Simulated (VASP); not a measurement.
# Ti2Cd (I4/mmm) in VASP: notebook

Ti2Cd is run at these levels: r2SCAN; tasks: single point.

All numbers are computed with VASP 6.6.1; they aren't measurements. Logs are shortened: lines on timing, memory, paths and dates and some standing lists are left out, and cuts for length are marked.

### 1 The cell of the first run

Symmetry: I4/mmm, No. 139, tetragonal system. Conventional cell: a = 3.011 Å, b = 3.011 Å, c = 12.137 Å, α = 90.00°, β = 90.00°, γ = 90.00°. Ti (site symmetry 4mm) has 8 Ti at 2.82 to 3.01 Å and 4 Cd at 3.00 Å within 3.7 Å. Cd (site symmetry 4/mmm) has 10 Ti at 3.00 to 3.96 Å and 4 Cd at 3.01 Å within 4.0 Å.

### 2 Single point, r2SCAN (biaxial strain in the a-b plane: +6.0 %, then relaxed in part)

Input file POSCAR:

```
Ti2Cd
1.0
    3.0110730456      0.0000000000      0.0000000000
    0.0000000000      3.0110730456      0.0000000000
    0.0000000000      0.0000000000     12.1367699617
Ti Cd
4 2
Direct
    0.0000000000      0.0000000000      0.3261801194
    0.5000000000      0.5000000000      0.1738198806
    0.5000000000      0.5000000000      0.8261801194
    0.0000000000      0.0000000000      0.6738198806
    0.0000000000      0.0000000000      0.0000000000
    0.5000000000      0.5000000000      0.5000000000
```

Input file INCAR.step1:

```
ALGO     = Normal         # electronic algorithm
EDIFF    = 1E-5           # SCF threshold, eV
ENCUT    = 550            # plane-wave cutoff, eV
GGA      = PE             # functional
GGA_COMPAT= False        
ISMEAR   = 0              # smearing method
LASPH    = True           # aspherical terms in the spheres
LCHARG   = False          # write CHGCAR
LREAL    = False          # projectors in reciprocal space
LWAVE    = True           # write WAVECAR
NBANDS   = 45             # bands
NELM     = 120            # most SCF steps
PREC     = Accurate       # precision mode
SIGMA    = 0.1            # smearing width, eV
```

Input file INCAR.step2:

```
ALGO     = Normal         # electronic algorithm
EDIFF    = 1E-6           # SCF threshold, eV
ENCUT    = 550            # plane-wave cutoff, eV
GGA_COMPAT= False        
ISIF     = 2              # what is computed and relaxed
ISMEAR   = 0              # smearing method
ISTART   = 1            
LASPH    = True           # aspherical terms in the spheres
LCHARG   = True           # write CHGCAR
LELF     = True           # ELF
LMIXTAU  = True         
LREAL    = False          # projectors in reciprocal space
LVHAR    = True         
LWAVE    = False          # write WAVECAR
METAGGA  = R2SCAN         # meta-GGA
NBANDS   = 45             # bands
NELM     = 120            # most SCF steps
PREC     = Accurate       # precision mode
SIGMA    = 0.1            # smearing width, eV
```

Input file KPOINTS:

```
k-points
0
Gamma
  12 12 4
```

Potentials or basis: VASP PAW PBE potentials, release 64 (Ti_sv, Cd).

On the command line:

```
> cat potpaw_PBE.64/Ti_sv/POTCAR potpaw_PBE.64/Cd/POTCAR > POTCAR
> cp INCAR.step1 INCAR
> mpirun -np 1 vasp_std > vasp.out
> cp INCAR.step2 INCAR
> mpirun -np 1 vasp_std > vasp.out
```

OUTCAR:

```text
EDIFF = 1E-6
   ENCUT = 550
   ISIF = 2
   ISMEAR = 0
   ISTART = 1
   LASPH = True
   LREAL = False
   METAGGA = R2SCAN
   NELM = 120
   PREC = Accurate

 ion  position               nearest neighbor table
   1  0.000  0.000  0.326-   2 2.82   2 2.82   2 2.82   2 2.82   6 3.00   6 3.00   6 3.00   6 3.00

   2  0.500  0.500  0.174-   1 2.82   1 2.82   1 2.82   1 2.82   5 3.00   5 3.00   5 3.00   5 3.00

   3  0.500  0.500  0.826-   4 2.82   4 2.82   4 2.82   4 2.82   5 3.00   5 3.00   5 3.00   5 3.00

   4  0.000  0.000  0.674-   3 2.82   3 2.82   3 2.82   3 2.82   6 3.00   6 3.00   6 3.00   6 3.00

   5  0.000  0.000  0.000-   2 3.00   3 3.00   2 3.00   3 3.00   2 3.00   3 3.00   2 3.00   3 3.00

   6  0.500  0.500  0.500-   1 3.00   4 3.00   1 3.00   4 3.00   1 3.00   4 3.00   1 3.00   4 3.00

  LATTYP: Found a simple tetragonal cell.
 ALAT       =     3.0110730456
 C/A-ratio  =     4.0307125659

  Lattice vectors:

 A1 = (   3.0110730456,   0.0000000000,   0.0000000000)
 A2 = (   0.0000000000,   3.0110730456,   0.0000000000)
 A3 = (   0.0000000000,   0.0000000000,  12.1367699617)

Analysis of symmetry for initial positions (statically):
=====================================================================
 Subroutine PRICEL returns following result:

  LATTYP: Found a body centered tetragonal cell.
 ALAT       =     3.0110730456
 C/A-ratio  =     4.0307125659

  Lattice vectors:

 A1 = (  -1.5055365228,   1.5055365228,   6.0683849809)
 A2 = (   1.5055365228,  -1.5055365228,   6.0683849809)
 A3 = (   1.5055365228,   1.5055365228,  -6.0683849809)

   2 primitive cells build up your supercell.

 Routine SETGRP: Setting up the symmetry group for a
 simple tetragonal supercell.

 Subroutine GETGRP returns: Found 16 space group operations
 (whereof 16 operations were pure point group operations)
 out of a pool of 16 trial point group operations.

The static configuration has the point symmetry D_4h.

Analysis of symmetry for dynamics (positions and initial velocities):
=====================================================================
 Subroutine PRICEL returns following result:

  LATTYP: Found a body centered tetragonal cell.
 ALAT       =     3.0110730456
 C/A-ratio  =     4.0307125659

  Lattice vectors:

 A1 = (  -1.5055365228,   1.5055365228,   6.0683849809)
 A2 = (   1.5055365228,  -1.5055365228,   6.0683849809)
 A3 = (   1.5055365228,   1.5055365228,  -6.0683849809)

   2 primitive cells build up your supercell.

 Routine SETGRP: Setting up the symmetry group for a
 simple tetragonal supercell.

 Subroutine GETGRP returns: Found 16 space group operations
 (whereof 16 operations were pure point group operations)
 out of a pool of 16 trial point group operations.

The dynamic configuration has the point symmetry D_4h.

 Subroutine INISYM returns: Found 16 space group operations
 (whereof 16 operations are pure point group operations),
 and found     2 'primitive' translations

----------------------------------------------------------------------------------------

                                     Primitive cell

  volume of cell :      55.0194

  direct lattice vectors                    reciprocal lattice vectors
    -1.505536523  1.505536523  6.068384981     0.000000000  0.332107519  0.082394245
     1.505536523 -1.505536523  6.068384981     0.332107519  0.000000000  0.082394245
     1.505536523  1.505536523 -6.068384981     0.332107519  0.332107519 -0.000000000

  length of vectors
     6.431063421  6.431063421  6.431063421     0.342175709  0.342175709  0.469670958

  position of ions in fractional coordinates (direct lattice)
     0.326180119  0.326180119  1.000000000
     0.673819881  0.673819881  1.000000000
     0.000000000  0.000000000  0.000000000

  ion indices of the primitive-cell ions
   primitive index   ion index
                 1           1
                 2           4
                 3           5

----------------------------------------------------------------------------------------

 KPOINTS: k-points

Automatic generation of k-mesh.
 Grid dimensions read from file:
 generate k-points for:   12   12    4

 Generating k-lattice:

  Cartesian coordinates                     Fractional coordinates (reciprocal lattice)
     0.027675627  0.000000000  0.000000000     0.083333333  0.000000000  0.000000000
     0.000000000  0.027675627  0.000000000     0.000000000  0.083333333  0.000000000
     0.000000000  0.000000000  0.020598561     0.000000000  0.000000000  0.250000000

  Length of vectors
     0.027675627  0.027675627  0.020598561

  Shift w.r.t. Gamma in fractional coordinates (k-lattice)
     0.000000000  0.000000000  0.000000000

 Subroutine IBZKPT returns following result:
 ===========================================

 Found     84 irreducible k-points:

 Following reciprocal coordinates:
            Coordinates               Weight
  0.000000  0.000000  0.000000      1.000000
  0.083333  0.000000  0.000000      4.000000
  0.166667  0.000000  0.000000      4.000000
  0.250000  0.000000  0.000000      4.000000
  0.333333  0.000000  0.000000      4.000000
  0.416667  0.000000  0.000000      4.000000
[... 16 lines left out ...]
  0.333333  0.333333  0.000000      4.000000
  0.416667  0.333333  0.000000      8.000000
 [... further k-points ...]
   k-points           NKPTS =     84   k-points in BZ     NKDIM =     84   number of bands    NBANDS=     45
   number of dos      NEDOS =    301   number of ions     NIONS =      6
   total plane-waves  NPLWV =  55296
   dimension x,y,z NGX =    24 NGY =   24 NGZ =   96
   dimension x,y,z NGXF=    48 NGYF=   48 NGZF=  192
   ions per type =               4   2
   NGX,Y,Z   is equivalent  to a cutoff of  13.25, 13.25, 13.15 a.u.
   NGXF,Y,Z  is equivalent  to a cutoff of  26.50, 26.50, 26.30 a.u.
 SYSTEM =  unknown system
   PREC   = accura    normal or accurate (medium, high low for compatibility)
   ISTART =      1    job   : 0-new  1-cont  2-samecut
   ICHARG =      0    charge: 1-file 2-atom 10-const
   ISPIN  =      1    spin polarized calculation?
   LNONCOLLINEAR =      F non collinear calculations
   LSORBIT =      F    spin-orbit coupling
   LASPH  =      T    aspherical Exc in radial PAW
   ENCUT  =  550.0 eV  40.42 Ry    6.36 a.u.   5.76  5.76 23.21*2*pi/ulx,y,z
   NELM   =    120;   NELMIN=  2; NELMDL=  0     # of ELM steps
   EDIFF  = 0.1E-05   stopping-criterion for ELM
   LREAL  =      F    real-space projection
   EDIFFG = 0.1E-04   stopping-criterion for IOM
   NSW    =      0    number of steps for IOM
   IBRION =     -1    ionic relax: 0-MD 1-quasi-New 2-CG
   NFREE  =      0    steps in history (QN), initial steepest desc. (CG)
   ISIF   =      2    stress and relaxation
   ISYM   =      2    0-nonsym 1-usesym 2-fastsym
   POTIM  = 0.5000    time-step for ionic-motion
   TEBEG  =    0.0;   TEEND  =   0.0 temperature during run
   PSTRESS=    0.0 pullay stress
   NELECT =      72.0000    total number of electrons
   NUPDOWN=      -1.0000    fix difference up-down
   EMIN   =  10.00;   EMAX   =-10.00  energy-range for DOS
   EFERMI =   0.00;   METHOD = LEGACY
   ISMEAR =     0;   SIGMA  =   0.10  broadening in eV -4-tet -1-fermi 0-gaus
   EFERMI_NEDOS =   21; number of points for ismear=-14 and -15
   IALGO  =     38    algorithm
   IMIX   =      4    mixing-type and parameters
     AMIX     =   0.40;   BMIX     =  1.00
     AMIX_MAG =   1.60;   BMIX_MAG =  1.00
  volume/ion in A,a.u.               =      18.34       123.76
  Fermi-wavevector in a.u.,A,eV,Ry     =   1.421250  2.685773 27.483103  2.019951
  Thomas-Fermi vector in A             =   2.542079
   LORBIT       =      0    0 simple, 1 ext, 2 COOP (PROOUT), +10 PAW based schemes
   METAGGA = R2SCAN    functional components
   LHFCALC =     F    Hartree Fock is set to
   AEXX    =    0.0000 exact exchange contribution
   IVDW    =     0    specifies the selected vdW correction
   LEPSILON=     F    determine dielectric tensor
   LRPA    =     F    only Hartree local field effects (RPA)
 non-spin polarized calculation
 Gauss-broadening in eV      SIGMA  =   0.10
  energy-cutoff  :      550.00
  volume of cell :      110.04
 maximum number of plane-waves:      3272
 NGX is ok and might be reduce to    24
   NGX = 11   NGY = 11   NGZ = 47

 number of electron      71.9999994 magnetization

 Free energy of the ion-electron system (eV)
  ---------------------------------------------------
  ext. energy  EPLUGINS =         0.00000000
  ---------------------------------------------------
  free energy    TOTEN  =       -92.31876887 eV

  energy without entropy =      -92.27232242  energy(sigma->0) =      -92.29554564

 E-fermi :   6.5256     XC(G=0): -12.3874

 val. band max:        6.5226091332   @ k =   0.4167   0.2500   0.2500
 cond. band min:       6.5284679318   @ k =   0.1667   0.0000   0.0000
 fundamental gap:      0.0058587986
 Fermi energy:         6.5256132918

 k-point     1 :       0.0000    0.0000    0.0000
  band No.  band energies     occupation
      1     -53.0077      2.00000
      2     -53.0075      2.00000
      3     -52.8901      2.00000
      4     -52.8899      2.00000
      5     -28.3501      2.00000
      6     -28.3449      2.00000
[... 37 lines left out ...]
     44       8.6814      0.00000
     45       8.8503      0.00000

 k-point     2 :       0.0833    0.0000    0.0000
  band No.  band energies     occupation
      1     -53.0038      2.00000
      2     -53.0036      2.00000
      3     -52.8902      2.00000
      4     -52.8900      2.00000
      5     -28.3476      2.00000
      6     -28.3428      2.00000
[... 37 lines left out ...]
     44       8.4366      0.00000
     45       8.5121      0.00000

 k-point     3 :       0.1667    0.0000    0.0000
  band No.  band energies     occupation
      1     -52.9928      2.00000
      2     -52.9926      2.00000
      3     -52.8909      2.00000
      4     -52.8907      2.00000
      5     -28.3434      2.00000
      6     -28.3394      2.00000
[... 997 lines left out ...]
     44       8.2478      0.00000
     45       8.4086      0.00000

 k-point    24 :       0.4167    0.3333    0.0000
  band No.  band energies     occupation
      1     -52.9095      2.00000
      2     -52.9094      2.00000
      3     -52.8942      2.00000
      4     -52.8941      2.00000
      5     -28.3619      2.00000
      6     -28.3610      2.00000
[... 37 lines left out ...]
     44       8.4695      0.00000
     45       8.7096      0.00000

 [... further k-points ...]

------------------------ aborting loop because EDIFF is reached ----------------------------------------

  FORCE on cell =-STRESS in cart. coord.  units (eV):
  Direction    XX          YY          ZZ          XY          YZ          ZX
  --------------------------------------------------------------------------------------
  -------------------------------------------------------------------------------------
  Total       -0.5561568     -0.5561568      0.2304855      0.0000000     -0.0000000      0.0000000
  in kB       -8.0977077     -8.0977077      3.3558955      0.0000000     -0.0000000      0.0000000
  external PRESSURE =      -4.2798399 kB  Pullay stress =       0.0000000 kB

 VOLUME and BASIS-vectors are now :
 -----------------------------------------------------------------------------
  energy-cutoff  :      550.00
  volume of cell :      110.04
      direct lattice vectors                 reciprocal lattice vectors
     3.011073046  0.000000000  0.000000000     0.332107519  0.000000000  0.000000000
     0.000000000  3.011073046  0.000000000     0.000000000  0.332107519  0.000000000
     0.000000000  0.000000000 12.136769962     0.000000000  0.000000000  0.082394245

 POSITION                                       TOTAL-FORCE (eV/Angst)
 -----------------------------------------------------------------------------------
      0.00000      0.00000      3.95877        -0.000000     -0.000000      0.012791
      1.50554      1.50554      2.10961        -0.000000     -0.000000     -0.012791
      1.50554      1.50554     10.02716         0.000000     -0.000000      0.012791
      0.00000      0.00000      8.17800         0.000000     -0.000000     -0.012791
      0.00000      0.00000      0.00000         0.000000      0.000000     -0.000000
      1.50554      1.50554      6.06838         0.000000      0.000000     -0.000000
 -----------------------------------------------------------------------------------
    total drift:                                0.000000     -0.000000      0.000000

  FREE ENERGIE OF THE ION-ELECTRON SYSTEM (eV)
  ---------------------------------------------------
  free  energy   TOTEN  =       -92.3187688660 eV

  energy  without entropy=      -92.2723224234  energy(sigma->0) =      -92.29554564
```

Wall time 11 min (1 thread of Intel Xeon 6975P-C (Granite Rapids), shared host); peak memory 0.48 GiB.

Results:

```
Free energy            : -92.3188 eV
Pressure               : -0.4 GPa
Largest force          : 0.013 eV/Å
Band gap on the k mesh : zero (bands 36 and 37 overlap by 0.41 eV)
```

Forces on the atoms (eV/Å):
```
Ti   0.000  0.000  0.013
Ti   0.000  0.000 -0.013
Ti   0.000  0.000  0.013
Ti   0.000  0.000 -0.013
Cd   0.000  0.000  0.000
Cd   0.000  0.000  0.000
```

Stress tensor (GPa, compression positive):
```
-0.81  0.00  0.00
 0.00 -0.81  0.00
 0.00  0.00  0.34
```

Caveat: the cell differs from its parent crystal (biaxial strain in the a-b plane: +6.0 %, then relaxed in part); the PAW data sets were made with another functional, which shifts forces and pressure a little.

### 3 Single point, r2SCAN (biaxial strain in the a-b plane: -2.0 %, then relaxed in part)

Input file POSCAR:

```
Ti2Cd
1.0
    2.7838222497      0.0000000000      0.0000000000
    0.0000000000      2.7838222497      0.0000000000
    0.0000000000      0.0000000000     13.7033185014
Ti Cd
4 2
Direct
    0.0000000000      0.0000000000      0.3228813101
    0.5000000000      0.5000000000      0.1771186899
    0.5000000000      0.5000000000      0.8228813101
    0.0000000000      0.0000000000      0.6771186899
    0.0000000000      0.0000000000      0.0000000000
    0.5000000000      0.5000000000      0.5000000000
```

Input file INCAR.step1:

```
  ALGO = Normal
  EDIFF = 1E-5
  ENCUT = 550
  GGA = PE
  GGA_COMPAT = False
  ISMEAR = 0
  LASPH = True
  LCHARG = False
  LREAL = False
  LWAVE = True
  NBANDS = 45
  NELM = 120
  PREC = Accurate
  SIGMA = 0.1
```

Input file INCAR.step2:

```
  ALGO = Normal
  EDIFF = 1E-6
  ENCUT = 550
  GGA_COMPAT = False
  ISIF = 2
  ISMEAR = 0
  ISTART = 1
  LASPH = True
  LCHARG = False
  LMIXTAU = True
  LREAL = False
  LWAVE = False
  METAGGA = R2SCAN
  NBANDS = 45
  NELM = 120
  PREC = Accurate
  SIGMA = 0.1
```

KPOINTS is that of step 2.

Potentials or basis: VASP PAW PBE potentials, release 64 (Ti_sv, Cd).

On the command line:

```
> cat potpaw_PBE.64/Ti_sv/POTCAR potpaw_PBE.64/Cd/POTCAR > POTCAR
> cp INCAR.step1 INCAR
> mpirun -np 1 vasp_std > vasp.out
> cp INCAR.step2 INCAR
> mpirun -np 1 vasp_std > vasp.out
```

Run time: 15 min. Hardware: 1 thread of Intel Xeon Platinum 8488C (Sapphire Rapids), shared host; peak memory 0.49 GiB.

The run converged. Its results:

```yaml
Free_energy: -92.5120 eV
Pressure: 3.4 GPa
Largest_force: 0.018 eV/Å
Band_gap_on_the_k_mesh: zero (bands 36 and 37 overlap by 0.86 eV)
```

Forces on the atoms (eV/Å):
```
Ti   0.000  0.000  0.018
Ti   0.000  0.000 -0.018
Ti   0.000  0.000  0.018
Ti   0.000  0.000 -0.018
Cd   0.000  0.000  0.000
Cd   0.000  0.000  0.000
```

Stress tensor (GPa, compression positive):
```
4.91 0.00 0.00
0.00 4.91 0.00
0.00 0.00 0.44
```

Levels at points of the mesh, in eV from the Fermi level:
```tsv
k point	band 33	band 34	band 35	band 36	band 37	band 38	band 39	band 40
(0.00, 0.00, 0.00)	-1.52	-1.51	-1.02	-0.39	-0.05	-0.03	1.66	1.66
(0.50, 0.00, 0.00)	-1.05	-1.05	-0.91	-0.91	0.30	0.30	0.33	0.33
(0.50, 0.50, 0.00)	-1.09	-1.09	0.22	0.22	1.87	1.87	2.14	2.14
(0.00, 0.00, 0.50)	-1.52	-1.52	-0.76	-0.76	-0.04	-0.04	1.69	1.69
(0.50, 0.00, 0.50)	-1.55	-1.55	-0.62	-0.62	0.30	0.30	0.32	0.32
(0.50, 0.50, 0.50)	-1.31	-1.31	0.80	0.80	0.80	0.80	2.53	2.53
```

Caveat: the cell differs from its parent crystal (biaxial strain in the a-b plane: -2.0 %, then relaxed in part); the cell stands under pressure; the PAW data sets were made with another functional, which shifts forces and pressure a little.

[end of part 1 of 2]

The gap in the log of VASP goes by the Fermi energy; the results here count the filled bands.